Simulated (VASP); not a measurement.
# CaMg5 (P-6m2) in VASP: a series of runs, part 2 of 2

VASP 6.6.1.

**3. Single point, PBEsol**

INCAR reads:

```
SYSTEM = CaMg5
  ALGO = Normal
  EDIFF = 1E-6
  ENCUT = 520
  GGA = PS
  ISIF = 2
  ISMEAR = 1
  LASPH = .True.
  LCHARG = .False.
  LREAL = .False.
  LWAVE = .False.
  NBANDS = 19
  NELM = 80
  PREC = Accurate
  SIGMA = 0.15
```

KPOINTS reads:

```
k-points
0
Gamma
  8 8 2
  0 0 0
```

POSCAR reads:

```
CaMg5
1.0
    3.3004320000      0.0000000000      0.0000000000
   -1.6502160000      2.8582580000      0.0000000000
    0.0000000000      0.0000000000     16.4599980000
Ca Mg
1 5
Direct
    0.0000000000      0.0000000000      0.0000000000
    0.6666670000      0.3333330000      0.8240620000
    0.0000000000      0.0000000000      0.6627580000
    0.6666670000      0.3333330000      0.5000000000
    0.0000000000      0.0000000000      0.3372420000
    0.6666670000      0.3333330000      0.1759380000
```

Potentials or basis: VASP PAW PBE potentials, release 64 (Ca_sv, Mg).

Started as:

```console
cat potpaw_PBE.64/Ca_sv/POTCAR potpaw_PBE.64/Mg/POTCAR > POTCAR
mpirun -np 1 vasp_std > vasp.out
```

OUTCAR:

```text
SYSTEM = CaMg5
   EDIFF = 1E-6
   ENCUT = 520
   GGA = PS
   ISIF = 2
   ISMEAR = 1
   LASPH = .True.
   LREAL = .False.
   NELM = 80
   PREC = Accurate

 ion  position               nearest neighbor table
   1  0.000  0.000  0.000-
   2  0.667  0.333  0.824-   3 3.27   3 3.27   3 3.27
   3  0.000  0.000  0.663-   2 3.27   2 3.27   2 3.27   4 3.29   4 3.29   4 3.29
   4  0.667  0.333  0.500-   3 3.29   5 3.29   3 3.29   5 3.29   3 3.29   5 3.29
   5  0.000  0.000  0.337-   6 3.27   6 3.27   6 3.27   4 3.29   4 3.29   4 3.29
   6  0.667  0.333  0.176-   5 3.27   5 3.27   5 3.27

  LATTYP: Found a hexagonal cell.
 ALAT       =     3.3004320000
 C/A-ratio  =     4.9872253087

  Lattice vectors:

 A1 = (   3.3004320000,   0.0000000000,   0.0000000000)
 A2 = (  -1.6502160000,   2.8582580000,   0.0000000000)
 A3 = (   0.0000000000,   0.0000000000,  16.4599980000)

Analysis of symmetry for initial positions (statically):
=====================================================================
 Subroutine PRICEL returns:
 Original cell was already a primitive cell.

 Routine SETGRP: Setting up the symmetry group for a
 hexagonal supercell.

 Subroutine GETGRP returns: Found 12 space group operations
 (whereof 12 operations were pure point group operations)
 out of a pool of 24 trial point group operations.

The static configuration has the point symmetry D_3h.

Analysis of symmetry for dynamics (positions and initial velocities):
=====================================================================
 Subroutine PRICEL returns:
 Original cell was already a primitive cell.

 Routine SETGRP: Setting up the symmetry group for a
 hexagonal supercell.

 Subroutine GETGRP returns: Found 12 space group operations
 (whereof 12 operations were pure point group operations)
 out of a pool of 24 trial point group operations.

[... 123 lines left out ...]
     AMIX_MAG =   1.60;   BMIX_MAG =  1.00
  volume/ion in A,a.u.               =      25.88       174.64
  Fermi-wavevector in a.u.,A,eV,Ry     =   0.826769  1.562367  9.300220  0.683547
  Thomas-Fermi vector in A             =   1.938858
   LORBIT       =      0    0 simple, 1 ext, 2 COOP (PROOUT), +10 PAW based schemes
   GGA     = PS    functional components
   LHFCALC =     F    Hartree Fock is set to
   AEXX    =    0.0000 exact exchange contribution
   IVDW    =     0    specifies the selected vdW correction
   LEPSILON=     F    determine dielectric tensor
   LRPA    =     F    only Hartree local field effects (RPA)
 non-spin polarized calculation
 Methfessel and Paxton  Order N= 1 SIGMA  =   0.15
  energy-cutoff  :      520.00
  volume of cell :      155.28
 maximum number of plane-waves:      4208
 NGX is ok and might be reduce to    28
   NGX = 13   NGY = 13   NGZ = 61

 number of electron      19.9999999 magnetization

 Free energy of the ion-electron system (eV)
  ---------------------------------------------------
  ext. energy  EPLUGINS =         0.00000000
  ---------------------------------------------------
  free energy    TOTEN  =       -10.36682448 eV

  energy without entropy =      -10.35824276  energy(sigma->0) =      -10.36396391

 E-fermi :   2.2667     XC(G=0):  -8.3991

 val. band max:        2.2636139464   @ k =   0.3750   0.2500   0.0000
 cond. band min:       2.2895922188   @ k =   0.5000   0.0000   0.5000
 fundamental gap:      0.0259782724
 Fermi energy:         2.2666801204

 k-point     1 :       0.0000    0.0000    0.0000
  band No.  band energies     occupation
      1     -38.7764      2.00000
      2     -19.8459      2.00000
      3     -19.6396      2.00000
      4     -19.6396      2.00000
      5      -4.0238      2.00000
      6      -3.5099      2.00000
[... 417 lines left out ...]
      6       1.3299      2.00000
[... 11 lines left out ...]
     18       4.7329     -0.00000
     19       5.0305     -0.00000

------------------------ aborting loop because EDIFF is reached ----------------------------------------

  FORCE on cell =-STRESS in cart. coord.  units (eV):
  Direction    XX          YY          ZZ          XY          YZ          ZX
  --------------------------------------------------------------------------------------
  -------------------------------------------------------------------------------------
  Total        0.3379131      0.3379131     -3.0174224      0.0000000      0.0000000      0.0000000
  in kB        3.4866923      3.4866924    -31.1347009      0.0000000      0.0000000      0.0000000
  external PRESSURE =      -8.0537720 kB  Pullay stress =       0.0000000 kB

 VOLUME and BASIS-vectors are now :
 -----------------------------------------------------------------------------
  energy-cutoff  :      520.00
  volume of cell :      155.28
      direct lattice vectors                 reciprocal lattice vectors
     3.300432000  0.000000000  0.000000000     0.302990639  0.174931724  0.000000000
    -1.650216000  2.858258000  0.000000000     0.000000000  0.349863448  0.000000000
     0.000000000  0.000000000 16.459998000     0.000000000  0.000000000  0.060753349

 POSITION                                       TOTAL-FORCE (eV/Angst)
 -----------------------------------------------------------------------------------
      0.00000      0.00000      0.00000        -0.000000     -0.000000      0.000000
      1.65022      0.95275     13.56406        -0.000000     -0.000000     -0.142063
      0.00000      0.00000     10.90900        -0.000000      0.000000     -0.002025
      1.65022      0.95275      8.23000         0.000000     -0.000000      0.000000
      0.00000      0.00000      5.55100        -0.000000      0.000000      0.002025
      1.65022      0.95275      2.89594        -0.000000     -0.000000      0.142063
 -----------------------------------------------------------------------------------
    total drift:                                0.000037     -0.000021      0.000000

  FREE ENERGIE OF THE ION-ELECTRON SYSTEM (eV)
  ---------------------------------------------------
  free  energy   TOTEN  =       -10.3668244824 eV

  energy  without entropy=      -10.3582427552  energy(sigma->0) =      -10.36396391
```

Run time: 2.7 min. Hardware: 1 thread of Intel Xeon Platinum 8175M at 2.50GHz (Skylake/Cascade Lake), shared host; peak memory 0.32 GiB.

What came out:

```
Free energy            : -10.3668 eV
Pressure               : -0.8 GPa
Largest force          : 0.142 eV/Å
Band gap on the k mesh : zero (bands 10 and 11 overlap by 1.93 eV)
```

Forces on the atoms (eV/Å):
```
Ca   0.000  0.000  0.000
Mg   0.000  0.000 -0.142
Mg   0.000  0.000 -0.002
Mg   0.000  0.000  0.000
Mg   0.000  0.000  0.002
Mg   0.000  0.000  0.142
```

Caveat: the PAW data sets were made with another functional, which shifts forces and pressure a little.
